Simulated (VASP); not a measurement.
# ScIr (Pm-3m) in VASP: a series of runs

Runs on ScIr. Level: r2SCAN. Tasks: single point.

Program: VASP 6.6.1. These are calculated values, not measurements. Logs are shortened: lines on timing, memory, paths and dates and some standing lists are left out, and cuts for length are marked.

## (1) The cell of the first run

The structure is cubic, space group Pm-3m (No. 221). Conventional cell: a = 3.212 Å, b = 3.212 Å, c = 3.212 Å, α = 90.00°, β = 90.00°, γ = 90.00°. Sc (site symmetry m-3m) has 8 Ir at 2.78 Å and 6 Sc at 3.21 Å within 3.7 Å. Within 3.7 Å of Ir (site symmetry m-3m) lie 8 Sc at 2.78 Å and 6 Ir at 3.21 Å.

## (2) Single point, r2SCAN

The input, POSCAR:

```
ScIr
1.0
    3.2123544434      0.0000000000      0.0000000000
    0.0000000000      3.2123544434      0.0000000000
    0.0000000000      0.0000000000      3.2123544434
Sc Ir
1 1
Direct
    0.5000000000      0.5000000000      0.5000000000
    0.0000000000      0.0000000000      0.0000000000
```

The input, INCAR.step1:

```
SYSTEM = ScIr
PREC = Accurate
ENCUT = 520
ISMEAR = -1
SIGMA = 0.05
LREAL = .False.
LASPH = .True.
NELM = 100
NBANDS = 17
GGA = PE
ALGO = Normal
EDIFF = 1E-4
LWAVE = .True.
LCHARG = .False.
```

The input, INCAR.step2:

```
SYSTEM = ScIr
PREC = Accurate
ENCUT = 520
EDIFF = 1E-7
ISMEAR = -1
SIGMA = 0.05
LREAL = .False.
LASPH = .True.
NELM = 100
ALGO = Normal
ISIF = 2
LWAVE = .False.
LCHARG = .True.
METAGGA = R2SCAN
LMIXTAU = .True.
LELF = .True.
LVHAR = .True.
NBANDS = 17
ISTART = 1
```

The input, KPOINTS:

```
regular mesh
0
Gamma
  13 13 13
  0 0 0
```

Potentials or basis: VASP PAW PBE potentials, release 64 (Sc_sv, Ir).

On the command line:

```bash
cat potpaw_PBE.64/Sc_sv/POTCAR potpaw_PBE.64/Ir/POTCAR > POTCAR
cp INCAR.step1 INCAR
mpirun -np 1 vasp_std > vasp.out
cp INCAR.step2 INCAR
mpirun -np 1 vasp_std > vasp.out
```

OUTCAR:

```text
SYSTEM = ScIr
   PREC = Accurate
   ENCUT = 520
   EDIFF = 1E-7
   ISMEAR = -1
   LREAL = .False.
   LASPH = .True.
   NELM = 100
   ISIF = 2
   METAGGA = R2SCAN
   ISTART = 1

 ion  position               nearest neighbor table
   1  0.500  0.500  0.500-   2 2.78   2 2.78   2 2.78   2 2.78   2 2.78   2 2.78   2 2.78   2 2.78

   2  0.000  0.000  0.000-   1 2.78   1 2.78   1 2.78   1 2.78   1 2.78   1 2.78   1 2.78   1 2.78

  LATTYP: Found a simple cubic cell.
 ALAT       =     3.2123544434

  Lattice vectors:

 A1 = (   3.2123544434,   0.0000000000,   0.0000000000)
 A2 = (   0.0000000000,   3.2123544434,   0.0000000000)
 A3 = (   0.0000000000,   0.0000000000,   3.2123544434)

Analysis of symmetry for initial positions (statically):
=====================================================================
 Subroutine PRICEL returns:
 Original cell was already a primitive cell.

 Routine SETGRP: Setting up the symmetry group for a
 simple cubic supercell.

 Subroutine GETGRP returns: Found 48 space group operations
 (whereof 48 operations were pure point group operations)
 out of a pool of 48 trial point group operations.

The static configuration has the point symmetry O_h .

Analysis of symmetry for dynamics (positions and initial velocities):
=====================================================================
 Subroutine PRICEL returns:
 Original cell was already a primitive cell.

 Routine SETGRP: Setting up the symmetry group for a
 simple cubic supercell.

 Subroutine GETGRP returns: Found 48 space group operations
 (whereof 48 operations were pure point group operations)
 out of a pool of 48 trial point group operations.

The dynamic configuration has the point symmetry O_h .

 Subroutine INISYM returns: Found 48 space group operations
 (whereof 48 operations are pure point group operations),
 and found     1 'primitive' translations

----------------------------------------------------------------------------------------

                                     Primitive cell

  volume of cell :      33.1490

  direct lattice vectors                    reciprocal lattice vectors
     3.212354443  0.000000000  0.000000000     0.311298151  0.000000000  0.000000000
     0.000000000  3.212354443  0.000000000     0.000000000  0.311298151  0.000000000
     0.000000000  0.000000000  3.212354443     0.000000000  0.000000000  0.311298151

  length of vectors
     3.212354443  3.212354443  3.212354443     0.311298151  0.311298151  0.311298151

  position of ions in fractional coordinates (direct lattice)
     0.500000000  0.500000000  0.500000000
     0.000000000  0.000000000  0.000000000

  ion indices of the primitive-cell ions
   primitive index   ion index
                 1           1
                 2           2

----------------------------------------------------------------------------------------

 KPOINTS: regular mesh

Automatic generation of k-mesh.
 Grid dimensions read from file:
 generate k-points for:   13   13   13

 Generating k-lattice:

  Cartesian coordinates                     Fractional coordinates (reciprocal lattice)
     0.023946012  0.000000000  0.000000000     0.076923077  0.000000000  0.000000000
     0.000000000  0.023946012  0.000000000     0.000000000  0.076923077  0.000000000
     0.000000000  0.000000000  0.023946012     0.000000000  0.000000000  0.076923077

  Length of vectors
     0.023946012  0.023946012  0.023946012

  Shift w.r.t. Gamma in fractional coordinates (k-lattice)
     0.000000000  0.000000000  0.000000000

 Subroutine IBZKPT returns following result:
 ===========================================

 Found     84 irreducible k-points:

 Following reciprocal coordinates:
            Coordinates               Weight
  0.000000  0.000000  0.000000      1.000000
  0.076923  0.000000  0.000000      6.000000
  0.153846  0.000000  0.000000      6.000000
  0.230769  0.000000  0.000000      6.000000
  0.307692  0.000000  0.000000      6.000000
  0.384615  0.000000  0.000000      6.000000
[... 16 lines left out ...]
  0.307692  0.307692  0.000000     12.000000
  0.384615  0.307692  0.000000     24.000000
 [... further k-points ...]
   k-points           NKPTS =     84   k-points in BZ     NKDIM =     84   number of bands    NBANDS=     17
   number of dos      NEDOS =    301   number of ions     NIONS =      2
   total plane-waves  NPLWV =  13824
   dimension x,y,z NGX =    24 NGY =   24 NGZ =   24
   dimension x,y,z NGXF=    48 NGYF=   48 NGZF=   48
   ions per type =               1   1
   NGX,Y,Z   is equivalent  to a cutoff of  12.42, 12.42, 12.42 a.u.
   NGXF,Y,Z  is equivalent  to a cutoff of  24.84, 24.84, 24.84 a.u.
 SYSTEM =  ScIr
   PREC   = accura    normal or accurate (medium, high low for compatibility)
   ISTART =      1    job   : 0-new  1-cont  2-samecut
   ICHARG =      0    charge: 1-file 2-atom 10-const
   ISPIN  =      1    spin polarized calculation?
   LNONCOLLINEAR =      F non collinear calculations
   LSORBIT =      F    spin-orbit coupling
   LASPH  =      T    aspherical Exc in radial PAW
   ENCUT  =  520.0 eV  38.22 Ry    6.18 a.u.   5.97  5.97  5.97*2*pi/ulx,y,z
   NELM   =    100;   NELMIN=  2; NELMDL=  0     # of ELM steps
   EDIFF  = 0.1E-06   stopping-criterion for ELM
   LREAL  =      F    real-space projection
   EDIFFG = 0.1E-05   stopping-criterion for IOM
   NSW    =      0    number of steps for IOM
   IBRION =     -1    ionic relax: 0-MD 1-quasi-New 2-CG
   NFREE  =      0    steps in history (QN), initial steepest desc. (CG)
   ISIF   =      2    stress and relaxation
   ISYM   =      2    0-nonsym 1-usesym 2-fastsym
   POTIM  = 0.5000    time-step for ionic-motion
   TEBEG  =    0.0;   TEEND  =   0.0 temperature during run
   PSTRESS=    0.0 pullay stress
   NELECT =      20.0000    total number of electrons
   NUPDOWN=      -1.0000    fix difference up-down
   EMIN   =  10.00;   EMAX   =-10.00  energy-range for DOS
   EFERMI =   0.00;   METHOD = LEGACY
   ISMEAR =    -1;   SIGMA  =   0.05  broadening in eV -4-tet -1-fermi 0-gaus
   EFERMI_NEDOS =   21; number of points for ismear=-14 and -15
   IALGO  =     38    algorithm
   IMIX   =      4    mixing-type and parameters
     AMIX     =   0.40;   BMIX     =  1.00
     AMIX_MAG =   1.60;   BMIX_MAG =  1.00
  volume/ion in A,a.u.               =      16.57       111.85
  Fermi-wavevector in a.u.,A,eV,Ry     =   1.383337  2.614128 26.036403  1.913622
  Thomas-Fermi vector in A             =   2.507944
   LORBIT       =      0    0 simple, 1 ext, 2 COOP (PROOUT), +10 PAW based schemes
   METAGGA = R2SCAN    functional components
   LHFCALC =     F    Hartree Fock is set to
   AEXX    =    0.0000 exact exchange contribution
   IVDW    =     0    specifies the selected vdW correction
   LEPSILON=     F    determine dielectric tensor
   LRPA    =     F    only Hartree local field effects (RPA)
 non-spin polarized calculation
  energy-cutoff  :      520.00
  volume of cell :       33.15
 maximum number of plane-waves:       912
 NGX is ok and might be reduce to    24
   NGX = 11   NGY = 11   NGZ = 11

 number of electron      20.0000007 magnetization

 Free energy of the ion-electron system (eV)
  ---------------------------------------------------
  ext. energy  EPLUGINS =         0.00000000
  ---------------------------------------------------
  free energy    TOTEN  =       -66.03640659 eV

  energy without entropy =      -66.03435111  energy(sigma->0) =      -66.03537885

 E-fermi :   7.2439     XC(G=0): -13.3205

 val. band max:        7.2215764575   @ k =   0.4615   0.4615   0.0000
 cond. band min:       7.3022779053   @ k =   0.4615   0.4615   0.4615
 fundamental gap:      0.0807014478
 Fermi energy:         7.2438810832

 k-point     1 :       0.0000    0.0000    0.0000
  band No.  band energies     occupation
      1     -44.1181      2.00000
      2     -21.6806      2.00000
      3     -21.6806      2.00000
      4     -21.6806      2.00000
      5      -1.1401      2.00000
      6       2.1308      2.00000
[... 9 lines left out ...]
     16      15.7806      0.00000
     17      15.7806      0.00000

 k-point     2 :       0.0769    0.0000    0.0000
  band No.  band energies     occupation
      1     -44.1164      2.00000
      2     -21.6984      2.00000
      3     -21.6799      2.00000
      4     -21.6799      2.00000
      5      -1.0177      2.00000
      6       2.1799      2.00000
[... 9 lines left out ...]
     16      15.3218      0.00000
     17      16.2162      0.00000

 k-point     3 :       0.1538    0.0000    0.0000
  band No.  band energies     occupation
      1     -44.1116      2.00000
      2     -21.7476      2.00000
      3     -21.6779      2.00000
      4     -21.6779      2.00000
      5      -0.6623      2.00000
      6       2.3224      2.00000
[... 9 lines left out ...]
     16      14.2607      0.00000
     17      17.2708      0.00000

 k-point     4 :       0.2308    0.0000    0.0000
  band No.  band energies     occupation
      1     -44.1049      2.00000
      2     -21.8162      2.00000
      3     -21.6752      2.00000
      4     -21.6752      2.00000
      5      -0.1126      2.00000
      6       2.5422      2.00000
[... 9 lines left out ...]
     16      13.1433      0.00000
     17      18.6317      0.00000

 k-point     5 :       0.3077    0.0000    0.0000
  band No.  band energies     occupation
      1     -44.0977      2.00000
      2     -21.8881      2.00000
      3     -21.6723      2.00000
      4     -21.6723      2.00000
      5       0.5544      2.00000
      6       2.8074      2.00000
[... 9 lines left out ...]
     16      12.4545      0.00000
     17      20.1360      0.00000

 k-point     6 :       0.3846    0.0000    0.0000
  band No.  band energies     occupation
      1     -44.0917      2.00000
      2     -21.9471      2.00000
      3     -21.6700      2.00000
      4     -21.6700      2.00000
      5       1.1994      2.00000
      6       3.0622      2.00000
[... 9 lines left out ...]
     16      12.2939      0.00000
     17      21.6518      0.00000

 k-point     7 :       0.4615    0.0000    0.0000
  band No.  band energies     occupation
      1     -44.0884      2.00000
      2     -21.9802      2.00000
      3     -21.6686      2.00000
      4     -21.6686      2.00000
      5       1.6132      2.00000
      6       3.2259      2.00000
[... 9 lines left out ...]
     16      12.3275      0.00000
     17      22.9702      0.00000

 k-point     8 :       0.0769    0.0769    0.0000
  band No.  band energies     occupation
      1     -44.1147      2.00000
      2     -21.7006      2.00000
      3     -21.6945      2.00000
      4     -21.6791      2.00000
      5      -0.8973      2.00000
      6       2.2441      2.00000
[... 9 lines left out ...]
     16      15.5966      0.00000
     17      15.8883      0.00000
[... 203 lines left out ...]
      1     -44.0931      2.00000
      2     -21.8131      2.00000
      3     -21.7859      2.00000
      4     -21.6657      2.00000
      5       0.7091      2.00000
      6       2.8658      2.00000
[... 9 lines left out ...]
     16      14.1408      0.00000
     17      16.2195      0.00000

 k-point    20 :       0.3077    0.2308    0.0000
  band No.  band energies     occupation
      1     -44.0868      2.00000
      2     -21.8677      2.00000
      3     -21.7884      2.00000
      4     -21.6606      2.00000
      5       1.1821      2.00000
      6       2.9619      2.00000
[... 9 lines left out ...]
     16      13.3046      0.00000
     17      16.7367      0.00000

 k-point    21 :       0.3846    0.2308    0.0000
  band No.  band energies     occupation
      1     -44.0815      2.00000
      2     -21.9204      2.00000
      3     -21.7825      2.00000
      4     -21.6563      2.00000
      5       1.5970      2.00000
      6       2.9711      2.00000
[... 9 lines left out ...]
     16      12.5807      0.00000
     17      17.5090      0.00000

 k-point    22 :       0.4615    0.2308    0.0000
  band No.  band energies     occupation
      1     -44.0785      2.00000
      2     -21.9503      2.00000
      3     -21.7788      2.00000
      4     -21.6539      2.00000
      5       1.8542      2.00000
      6       2.9163      2.00000
[... 9 lines left out ...]
     16      12.2950      0.00000
     17      18.0870      0.00000

 k-point    23 :       0.3077    0.3077    0.0000
  band No.  band energies     occupation
      1     -44.0808      2.00000
      2     -21.8653      2.00000
      3     -21.8414      2.00000
      4     -21.6542      2.00000
      5       1.4706      2.00000
      6       2.8489      2.00000
[... 9 lines left out ...]
     16      13.0941      0.00000
     17      16.2554      0.00000

 k-point    24 :       0.3846    0.3077    0.0000
  band No.  band energies     occupation
      1     -44.0759      2.00000
      2     -21.9062      2.00000
      3     -21.8422      2.00000
      4     -21.6489      2.00000
      5       1.6888      2.00000
      6       2.6754      2.00000
[... 9 lines left out ...]
     16      12.5254      0.00000
     17      16.4770      0.00000

 [... further k-points ...]

------------------------ aborting loop because EDIFF is reached ----------------------------------------

  FORCE on cell =-STRESS in cart. coord.  units (eV):
  Direction    XX          YY          ZZ          XY          YZ          ZX
  --------------------------------------------------------------------------------------
  -------------------------------------------------------------------------------------
  Total        0.2094872      0.2094872      0.2094872     -0.0000000     -0.0000000     -0.0000000
  in kB       10.1250598     10.1250598     10.1250598     -0.0000000     -0.0000000     -0.0000000
  external PRESSURE =      10.1250598 kB  Pullay stress =       0.0000000 kB

 VOLUME and BASIS-vectors are now :
 -----------------------------------------------------------------------------
  energy-cutoff  :      520.00
  volume of cell :       33.15
      direct lattice vectors                 reciprocal lattice vectors
     3.212354443  0.000000000  0.000000000     0.311298151  0.000000000  0.000000000
     0.000000000  3.212354443  0.000000000     0.000000000  0.311298151  0.000000000
     0.000000000  0.000000000  3.212354443     0.000000000  0.000000000  0.311298151

 POSITION                                       TOTAL-FORCE (eV/Angst)
 -----------------------------------------------------------------------------------
      1.60618      1.60618      1.60618         0.000000      0.000000      0.000000
      0.00000      0.00000      0.00000         0.000000      0.000000      0.000000
 -----------------------------------------------------------------------------------
    total drift:                                0.000000      0.000000     -0.000000

  FREE ENERGIE OF THE ION-ELECTRON SYSTEM (eV)
  ---------------------------------------------------
  free  energy   TOTEN  =       -66.0364065950 eV

  energy  without entropy=      -66.0343511089  energy(sigma->0) =      -66.03537885
```

It took 58 s on 1 thread of Intel Xeon Platinum 8488C (Sapphire Rapids), shared host; peak memory 0.18 GiB.

Results:

| Item | Value |
| --- | --- |
| Free energy | -66.0364 eV |
| Pressure | 1.0 GPa |

Caveat: the PAW data sets were made with another functional, which shifts forces and pressure a little; spin-orbit coupling is left out, which moves the levels of the heavy elements.

## (3) Single point, r2SCAN

The input, POSCAR:

```
ScIr
1.0
    3.2123544466      0.0000000000      0.0000000000
    0.0000000000      3.2123544466      0.0000000000
    0.0000000000      0.0000000000      3.2123544466
Sc Ir
1 1
Direct
    0.5000000000      0.5000000000      0.5000000000
    0.0000000000      0.0000000000      0.0000000000
```

INCAR.step1 is that of step 2.

INCAR.step2 is that of step 2.

KPOINTS is that of step 2.

Potentials or basis: VASP PAW PBE potentials, release 64 (Sc_sv, Ir).

On the command line:

```bash
cat potpaw_PBE.64/Sc_sv/POTCAR potpaw_PBE.64/Ir/POTCAR > POTCAR
cp INCAR.step1 INCAR
mpirun -np 1 vasp_std > vasp.out
cp INCAR.step2 INCAR
mpirun -np 1 vasp_std > vasp.out
```

Run time: 5.2 min. Hardware: 1 thread of Oxide Virtual Turin-like, shared host; peak memory 0.15 GiB.

It converged, with:

```yaml
Free_energy: -66.0364 eV
Pressure: 1.0 GPa
```

Levels at points of the mesh, in eV from the Fermi level:
| k point | band 8 | band 9 | band 10 | band 11 | band 12 | band 13 |
| --- | --- | --- | --- | --- | --- | --- |
| (0.00, 0.00, 0.00) | -2.00 | -2.00 | -2.00 | 2.52 | 2.52 | 4.53 |

Caveat: the PAW data sets were made with another functional, which shifts forces and pressure a little; spin-orbit coupling is left out, which moves the levels of the heavy elements.
